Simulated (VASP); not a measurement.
# NaCrH8N2F6 (Fm-3m) in VASP: a series of runs

Runs on NaCrH8N2F6. Level: PBE. Tasks: electric field gradients.

Everything below comes from runs of VASP 6.6.1. Logs are shortened: lines on timing, memory, paths and dates and some standing lists are left out, and cuts for length are marked.

## (1) The cell of the first run

It takes space group Fm-3m (No. 225, cubic). The conventional cell has a = 8.636 Å, b = 8.636 Å, c = 8.636 Å, α = 90.00°, β = 90.00°, γ = 90.00°. Within 3.1 Å of Na (site symmetry m-3m) lie 6 F at 2.37 Å. Cr (site symmetry m-3m) has 6 F at 1.95 Å within 2.6 Å. H (site symmetry 3m) has 1 N at 1.03 Å within 1.4 Å. Within 1.4 Å of N (site symmetry -43m) lie 4 H at 1.03 Å. Within 2.6 Å of F (site symmetry 4mm) lie 1 Cr at 1.95 Å and 4 H at 2.25 Å and 1 Na at 2.37 Å.

## (2) Electric field gradients, PBE, collinear spin, ferromagnetic start

The input, INCAR:

```
SYSTEM = NaCrH8N2F6
PREC     = Accurate       ! precision mode
ENCUT    = 520            ! plane-wave cutoff, eV
EDIFF    = 1E-8           ! SCF threshold, eV
ISMEAR   = -1             ! smearing method
SIGMA    = 0.02           ! smearing width, eV
LREAL    = Auto         
LASPH    = .TRUE.         ! aspherical terms in the spheres
NELM     = 150            ! most SCF steps
ALGO     = Normal         ! electronic algorithm
ISIF     = 2              ! what is computed and relaxed
LWAVE    = .FALSE.        ! write WAVECAR
LCHARG   = .FALSE.        ! write CHGCAR
ISPIN    = 2              ! spin polarisation
MAGMOM   = 0 3 0 0 0 0 0 0 0 0 0 0 0 0 0 0 0 0 ! initial moments
LORBIT   = 11             ! projections on sites
LMAXMIX  = 4              ! l up to which the mixer works
GGA      = PE             ! functional
LEFG     = .TRUE.       
NBANDS   = 58             ! bands
```

The input, KPOINTS:

```
regular mesh
0
G
  4 4 4
  0 0 0
```

The input, POSCAR:

```
NaCrH8N2F6
1.0
    0.0000000000      4.3181000000      4.3181000000
    4.3181000000      0.0000000000      4.3181000000
    4.3181000000      4.3181000000      0.0000000000
Na Cr H N F
1 1 8 2 6
Direct
    0.5000000000      0.5000000000      0.5000000000
    0.0000000000      0.0000000000      0.0000000000
    0.1813693333      0.1813693333      0.4558920000
    0.1813693333      0.4558920000      0.1813693333
    0.4558920000      0.1813693333      0.1813693333
    0.1813693333      0.1813693333      0.1813693333
    0.8186306667      0.8186306667      0.8186306667
    0.8186306667      0.8186306667      0.5441080000
    0.5441080000      0.8186306667      0.8186306667
    0.8186306667      0.5441080000      0.8186306667
    0.2500000000      0.2500000000      0.2500000000
    0.7500000000      0.7500000000      0.7500000000
    0.7744650000      0.2255350000      0.7744650000
    0.2255350000      0.7744650000      0.7744650000
    0.7744650000      0.7744650000      0.2255350000
    0.2255350000      0.2255350000      0.7744650000
    0.2255350000      0.7744650000      0.2255350000
    0.7744650000      0.2255350000      0.2255350000
```

Potentials or basis: VASP PAW PBE potentials, release 64 (Na_pv, Cr_pv, H, N, F).

Launch:

```bash
cat potpaw_PBE.64/Na_pv/POTCAR potpaw_PBE.64/Cr_pv/POTCAR potpaw_PBE.64/H/POTCAR potpaw_PBE.64/N/POTCAR potpaw_PBE.64/F/POTCAR > POTCAR
mpirun -np 1 vasp_std > vasp.out
```

OUTCAR:

```text
SYSTEM = NaCrH8N2F6
   PREC = Accurate
   ENCUT = 520
   EDIFF = 1E-8
   ISMEAR = -1
   LREAL = Auto
   LASPH = .TRUE.
   NELM = 150
   ISIF = 2
   ISPIN = 2
   LORBIT = 11
   GGA = PE

 ion  position               nearest neighbor table
   1  0.500  0.500  0.500-
   2  0.000  0.000  0.000-  13 1.95  14 1.95  15 1.95  16 1.95  17 1.95  18 1.95
   3  0.181  0.181  0.456-  11 1.03
   4  0.181  0.456  0.181-  11 1.03
   5  0.456  0.181  0.181-  11 1.03
   6  0.181  0.181  0.181-  11 1.03
   7  0.819  0.819  0.819-  12 1.03
   8  0.819  0.819  0.544-  12 1.03
   9  0.544  0.819  0.819-  12 1.03
  10  0.819  0.544  0.819-  12 1.03
  11  0.250  0.250  0.250-   3 1.03   4 1.03   5 1.03   6 1.03
  12  0.750  0.750  0.750-   8 1.03   9 1.03  10 1.03   7 1.03
  13  0.774  0.226  0.774-   2 1.95
  14  0.226  0.774  0.774-   2 1.95
  15  0.774  0.774  0.226-   2 1.95
  16  0.226  0.226  0.774-   2 1.95
  17  0.226  0.774  0.226-   2 1.95
  18  0.774  0.226  0.226-   2 1.95

  LATTYP: Found a face centered cubic cell.
 ALAT       =     8.6362000000

  Lattice vectors:

 A1 = (   0.0000000000,   4.3181000000,   4.3181000000)
 A2 = (   4.3181000000,   0.0000000000,   4.3181000000)
 A3 = (   4.3181000000,   4.3181000000,   0.0000000000)

Analysis of symmetry for initial positions (statically):
=====================================================================
 Subroutine PRICEL returns:
 Original cell was already a primitive cell.

 Routine SETGRP: Setting up the symmetry group for a
 face centered cubic supercell.

 Subroutine GETGRP returns: Found 48 space group operations
 (whereof 48 operations were pure point group operations)
 out of a pool of 48 trial point group operations.

The static configuration has the point symmetry O_h .

Analysis of symmetry for dynamics (positions and initial velocities):
=====================================================================
 Subroutine PRICEL returns:
 Original cell was already a primitive cell.

 Routine SETGRP: Setting up the symmetry group for a
 face centered cubic supercell.

[... 1073 lines left out ...]
     0.000000000  4.318100000  4.318100000    -0.115791668  0.115791668  0.115791668
     4.318100000  0.000000000  4.318100000     0.115791668 -0.115791668  0.115791668
     4.318100000  4.318100000  0.000000000     0.115791668  0.115791668 -0.115791668

 POSITION                                       TOTAL-FORCE (eV/Angst)
 -----------------------------------------------------------------------------------
      4.31810      4.31810      4.31810        -0.000000      0.000000      0.000000
      0.00000      0.00000      0.00000        -0.000000      0.000000      0.000000
      2.75176      2.75176      1.56634         0.061166      0.061166     -0.061166
      2.75176      1.56634      2.75176         0.061166     -0.061166      0.061166
      1.56634      2.75176      2.75176        -0.061166      0.061166      0.061166
      1.56634      1.56634      1.56634        -0.061166     -0.061166     -0.061166
[... 10 lines left out ...]
      4.31810      1.94777      4.31810        -0.000000     -0.255726      0.000000
      1.94777      4.31810      4.31810        -0.255726      0.000000      0.000000
 -----------------------------------------------------------------------------------
    total drift:                               -0.000000     -0.000000      0.000000

  FREE ENERGIE OF THE ION-ELECTRON SYSTEM (eV)
  ---------------------------------------------------
  free  energy   TOTEN  =       -92.9710313425 eV

  energy  without entropy=      -92.9710313425  energy(sigma->0) =      -92.97103134

 Electric field gradients (V/A^2)
---------------------------------------------------------------------
 ion       V_xx      V_yy      V_zz      V_xy      V_xz      V_yz
---------------------------------------------------------------------
   1       0.000     0.000    -0.000     0.004     0.004     0.004
   2      -0.000    -0.000     0.000    -0.003    -0.003    -0.003
   3       0.000     0.000    -0.000    15.744   -15.744   -15.744
   4       0.000    -0.000     0.000   -15.744    15.744   -15.744
   5      -0.000     0.000     0.000   -15.744   -15.744    15.744
   6       0.000    -0.000    -0.000    15.744    15.744    15.744
[... 10 lines left out ...]
  17     -42.519    85.039   -42.519     0.000    -0.000     0.000
  18      85.039   -42.519   -42.519     0.000     0.000    -0.000
---------------------------------------------------------------------

 Electric field gradients after diagonalization (V/A^2)
 (convention: |V_zz| > |V_xx| > |V_yy|)
----------------------------------------------------------------------
 ion       V_xx      V_yy      V_zz     asymmetry (V_yy - V_xx)/ V_zz
----------------------------------------------------------------------
   1      -0.004    -0.004     0.008       0.000
   2       0.003     0.003    -0.007       0.000
   3     -15.745   -15.744    31.488       0.000
   4     -15.745   -15.744    31.488       0.000
   5     -15.745   -15.744    31.488       0.000
   6     -15.744   -15.744    31.488       0.000
[... 10 lines left out ...]
  17     -42.520   -42.519    85.039       0.000
  18     -42.520   -42.519    85.039       0.000
----------------------------------------------------------------------

           NMR quadrupolar parameters

 Cq : quadrupolar parameter    Cq=e*Q*V_zz/h
 eta: asymmetry parameters     (V_yy - V_xx)/ V_zz
 Q  : nuclear electric quadrupole moment in mb (millibarn)
----------------------------------------------------------------------
 ion       Cq(MHz)       eta       Q (mb)
----------------------------------------------------------------------
   1       0.000       0.000       1.000
   2      -0.000       0.000       1.000
   3       0.076       0.000       1.000
   4       0.076       0.000       1.000
   5       0.076       0.000       1.000
   6       0.076       0.000       1.000
[... 10 lines left out ...]
  17       0.206       0.000       1.000
  18       0.206       0.000       1.000
----------------------------------------------------------------------

 total charge

# of ion       s       p       d       tot
------------------------------------------
    1        0.032   5.977   0.000   6.009
    2        0.266   6.310   3.985  10.562
    3        0.609   0.085   0.000   0.694
    4        0.609   0.085   0.000   0.694
    5        0.609   0.085   0.000   0.694
    6        0.609   0.085   0.000   0.694
[... 10 lines left out ...]
   17        1.735   4.352   0.000   6.087
   18        1.735   4.352   0.000   6.087
--------------------------------------------------
tot         18.039  44.806   3.985  66.830

 magnetization (x)

# of ion       s       p       d       tot
------------------------------------------
    1       -0.001  -0.000   0.000  -0.001
    2        0.017   0.021   2.758   2.797
    3        0.000  -0.000   0.000  -0.000
    4        0.000  -0.000   0.000  -0.000
    5        0.000  -0.000   0.000  -0.000
    6        0.000  -0.000   0.000  -0.000
[... 10 lines left out ...]
   17        0.000   0.015   0.000   0.015
   18        0.000   0.015   0.000   0.015
--------------------------------------------------
tot          0.017   0.111   2.758   2.886
```

OSZICAR:

```text
N       E                     dE             d eps       ncg     rms          rms(c)
DAV:   1     0.777341465186E+03    0.77734E+03   -0.40977E+04  1872   0.140E+03
DAV:   2    -0.148754169657E+02   -0.79222E+03   -0.73684E+03  2000   0.386E+02
DAV:   3    -0.999084959098E+02   -0.85033E+02   -0.83751E+02  2154   0.140E+02
[... 11 lines left out ...]
DAV:  15    -0.929710306337E+02   -0.27367E-05   -0.33274E-06  2184   0.154E-02    0.706E-03
DAV:  16    -0.929710312664E+02   -0.63273E-06   -0.16320E-06  2174   0.776E-03    0.184E-03
DAV:  17    -0.929710312747E+02   -0.82873E-08   -0.22068E-07  2266   0.264E-03    0.110E-03
DAV:  18    -0.929710313205E+02   -0.45800E-07   -0.29745E-08  1754   0.123E-03    0.666E-04
DAV:  19    -0.929710313445E+02   -0.24011E-07   -0.71875E-09  1360   0.564E-04    0.884E-05
DAV:  20    -0.929710313425E+02    0.20191E-08   -0.23775E-09  1070   0.328E-04
   1 F= -.92971031E+02 E0= -.92971031E+02  d E =-.195940E-13  mag=     3.0000
```

stdout:

```text
POSCAR found type information on POSCAR NaCrH N F
 POSCAR found :  5 types and      18 ions
 scaLAPACK will be used
 LDA part: xc-table for (Slater+PW92), standard interpolation
 POSCAR, INCAR and KPOINTS ok, starting setup
 FFT: planning ... GRIDC
 FFT: planning ... GRID_SOFT
 FFT: planning ... GRID
 WAVECAR not read
 entering main loop
ion   1

ion   2

ion   3

ion   4

ion   5

ion   6

ion   7

ion   8

ion   9

ion  10

ion  11

ion  12

ion  13

ion  14

ion  15

ion  16

ion  17

ion  18
```

Run time: 5.1 min. Hardware: 1 thread of Intel Xeon 6975P-C (Granite Rapids), shared host; peak memory 0.46 GiB.

Results:

| Quantity | Value |
| --- | --- |
| Free energy | -92.9710 eV |
| Pressure | -0.6 GPa |
| Largest force | 0.256 eV/Å |
| Band gap on the k mesh | 2.32 eV |
| Net moment | 3.00 μB per cell |
| Site moments | Na -0.00; Cr +2.80; H -0.00; N -0.00; F +0.01 μB |
| Largest electric field gradient by atom | Na +0.0; Cr -0.0; H +31.5; N -0.0; F +85.0 V/Å² |
| Valence electrons inside the program's atomic spheres | Na 6.01; Cr 10.56; H 0.69; N 4.09; F 6.09 |

Forces on the atoms (eV/Å):
```
Na   0.000  0.000  0.000
Cr   0.000  0.000  0.000
H    0.061  0.061 -0.061
H    0.061 -0.061  0.061
H   -0.061  0.061  0.061
H   -0.061 -0.061 -0.061
H    0.061  0.061  0.061
H   -0.061 -0.061  0.061
H    0.061 -0.061 -0.061
H   -0.061  0.061 -0.061
N    0.000  0.000  0.000
N    0.000  0.000  0.000
F    0.000  0.256  0.000
F    0.256  0.000  0.000
F    0.000  0.000  0.256
F    0.000  0.000 -0.256
F    0.000 -0.256  0.000
F   -0.256  0.000  0.000
```

Electric field gradients, principal values (V/Å²):
```tsv
atom	least	middle	greatest (by size)
1 Na	-0.004	-0.004	0.008
2 Cr	0.003	0.003	-0.007
3 H	-15.744	-15.745	31.488
4 H	-15.744	-15.745	31.488
5 H	-15.744	-15.745	31.488
6 H	-15.744	-15.744	31.488
7 H	-15.744	-15.744	31.488
8 H	-15.744	-15.745	31.488
9 H	-15.744	-15.745	31.488
10 H	-15.744	-15.745	31.488
11 N	0.001	0.001	-0.003
12 N	0.001	0.001	-0.003
13 F	-42.519	-42.520	85.039
14 F	-42.519	-42.520	85.039
15 F	-42.519	-42.520	85.039
16 F	-42.519	-42.520	85.039
17 F	-42.519	-42.520	85.039
18 F	-42.519	-42.520	85.039
```

Caveat: without QUAD_EFG the Cq values of the log hold for a quadrupole moment of 1 mb, not for the nuclei; a cell with one magnetic atom can't hold antiferromagnetic order, which such compounds often take.

## (3) Electric field gradients, PBE, collinear spin, ferromagnetic start

The input, INCAR:

```
SYSTEM = NaCrH8N2F6
PREC = Accurate
ENCUT = 520
EDIFF = 1E-8
ISMEAR = -1
SIGMA = 0.02
LREAL = Auto
LASPH = .True.
NELM = 150
ALGO = Normal
ISIF = 2
LWAVE = .False.
LCHARG = .False.
ISPIN = 2
MAGMOM = 0 3 0 0 0 0 0 0 0 0 0 0 0 0 0 0 0 0
LORBIT = 11
LMAXMIX = 4
GGA = PE
LEFG = .True.
NBANDS = 58
```

The input, KPOINTS:

```
Automatic mesh
0
Gamma
  4 4 4
  0 0 0
```

POSCAR is that of step 2.

Potentials or basis: VASP PAW PBE potentials, release 64 (Na_pv, Cr_pv, H, N, F).

Launch:

```bash
cat potpaw_PBE.64/Na_pv/POTCAR potpaw_PBE.64/Cr_pv/POTCAR potpaw_PBE.64/H/POTCAR potpaw_PBE.64/N/POTCAR potpaw_PBE.64/F/POTCAR > POTCAR
mpirun -np 1 vasp_std > vasp.out
```

OUTCAR:

```text
SYSTEM = NaCrH8N2F6
   PREC = Accurate
   ENCUT = 520
   EDIFF = 1E-8
   ISMEAR = -1
   LREAL = Auto
   LASPH = .True.
   NELM = 150
   ISIF = 2
   ISPIN = 2
   LORBIT = 11
   GGA = PE

 ion  position               nearest neighbor table
   1  0.500  0.500  0.500-
   2  0.000  0.000  0.000-  13 1.95  14 1.95  15 1.95  16 1.95  17 1.95  18 1.95
   3  0.181  0.181  0.456-  11 1.03
   4  0.181  0.456  0.181-  11 1.03
   5  0.456  0.181  0.181-  11 1.03
   6  0.181  0.181  0.181-  11 1.03
   7  0.819  0.819  0.819-  12 1.03
   8  0.819  0.819  0.544-  12 1.03
   9  0.544  0.819  0.819-  12 1.03
  10  0.819  0.544  0.819-  12 1.03
  11  0.250  0.250  0.250-   3 1.03   4 1.03   5 1.03   6 1.03
  12  0.750  0.750  0.750-   8 1.03   9 1.03  10 1.03   7 1.03
  13  0.774  0.226  0.774-   2 1.95
[... 1196 lines left out ...]
 Q  : nuclear electric quadrupole moment in mb (millibarn)
----------------------------------------------------------------------
 ion       Cq(MHz)       eta       Q (mb)
----------------------------------------------------------------------
   1       0.000       0.000       1.000
   2      -0.000       0.000       1.000
   3       0.076       0.000       1.000
   4       0.076       0.000       1.000
   5       0.076       0.000       1.000
   6       0.076       0.000       1.000
[... 10 lines left out ...]
  17       0.206       0.000       1.000
  18       0.206       0.000       1.000
----------------------------------------------------------------------

 total charge

# of ion       s       p       d       tot
------------------------------------------
    1        0.032   5.977   0.000   6.009
    2        0.266   6.310   3.985  10.562
    3        0.609   0.085   0.000   0.694
    4        0.609   0.085   0.000   0.694
    5        0.609   0.085   0.000   0.694
    6        0.609   0.085   0.000   0.694
[... 10 lines left out ...]
   17        1.735   4.352   0.000   6.087
   18        1.735   4.352   0.000   6.087
--------------------------------------------------
tot         18.039  44.806   3.985  66.830

 magnetization (x)

# of ion       s       p       d       tot
------------------------------------------
    1       -0.001  -0.000   0.000  -0.001
    2        0.017   0.021   2.758   2.797
    3        0.000  -0.000   0.000  -0.000
    4        0.000  -0.000   0.000  -0.000
    5        0.000  -0.000   0.000  -0.000
    6        0.000  -0.000   0.000  -0.000
[... 10 lines left out ...]
   17        0.000   0.015   0.000   0.015
   18        0.000   0.015   0.000   0.015
--------------------------------------------------
tot          0.017   0.111   2.758   2.886
```

stdout:

```text
POSCAR found type information on POSCAR NaCrH N F
 POSCAR found :  5 types and      18 ions
 scaLAPACK will be used
 LDA part: xc-table for (Slater+PW92), standard interpolation
 POSCAR, INCAR and KPOINTS ok, starting setup
 FFT: planning ... GRIDC
 FFT: planning ... GRID_SOFT
 FFT: planning ... GRID
 WAVECAR not read
 entering main loop
ion   1

ion   2

ion   3

ion   4

ion   5

ion   6

ion   7

ion   8

ion   9

ion  10

ion  11

ion  12

ion  13

ion  14

ion  15

ion  16

ion  17

ion  18
```

Run time: 5.4 min. Hardware: 1 thread of Intel Xeon 6975P-C (Granite Rapids), shared host; peak memory 0.46 GiB.

What came out:

| Item | Value |
| --- | --- |
| Free energy | -92.9710 eV |
| Pressure | -0.6 GPa |
| Largest force | 0.256 eV/Å |
| Band gap on the k mesh | 2.32 eV |
| Net moment | 3.00 μB per cell |
| Site moments | Na -0.00; Cr +2.80; H -0.00; N -0.00; F +0.01 μB |
| Largest electric field gradient by atom | Na +0.0; Cr -0.0; H +31.5; N -0.0; F +85.0 V/Å² |
| Valence electrons inside the program's atomic spheres | Na 6.01; Cr 10.56; H 0.69; N 4.09; F 6.09 |

Forces in eV/Å, atoms in the order of the input:
```
Na   0.000  0.000  0.000
Cr   0.000  0.000  0.000
H    0.061  0.061 -0.061
H    0.061 -0.061  0.061
H   -0.061  0.061  0.061
H   -0.061 -0.061 -0.061
H    0.061  0.061  0.061
H   -0.061 -0.061  0.061
H    0.061 -0.061 -0.061
H   -0.061  0.061 -0.061
N    0.000  0.000  0.000
N    0.000  0.000  0.000
F    0.000  0.256  0.000
F    0.256  0.000  0.000
F    0.000  0.000  0.256
F    0.000  0.000 -0.256
F    0.000 -0.256  0.000
F   -0.256  0.000  0.000
```

Electric field gradients, principal values (V/Å²):
| atom | least | middle | greatest (by size) |
| --- | --- | --- | --- |
| 1 Na | -0.004 | -0.004 | 0.008 |
| 2 Cr | 0.003 | 0.003 | -0.007 |
| 3 H | -15.744 | -15.745 | 31.488 |
| 4 H | -15.744 | -15.745 | 31.488 |
| 5 H | -15.744 | -15.745 | 31.488 |
| 6 H | -15.744 | -15.744 | 31.488 |
| 7 H | -15.744 | -15.744 | 31.488 |
| 8 H | -15.744 | -15.745 | 31.488 |
| 9 H | -15.744 | -15.745 | 31.488 |
| 10 H | -15.744 | -15.745 | 31.488 |
| 11 N | 0.001 | 0.001 | -0.003 |
| 12 N | 0.001 | 0.001 | -0.003 |
| 13 F | -42.519 | -42.520 | 85.039 |
| 14 F | -42.519 | -42.520 | 85.039 |
| 15 F | -42.519 | -42.520 | 85.039 |
| 16 F | -42.519 | -42.520 | 85.039 |
| 17 F | -42.519 | -42.520 | 85.039 |
| 18 F | -42.519 | -42.520 | 85.039 |

Caveat: without QUAD_EFG the Cq values of the log hold for a quadrupole moment of 1 mb, not for the nuclei; a cell with one magnetic atom can't hold antiferromagnetic order, which such compounds often take.
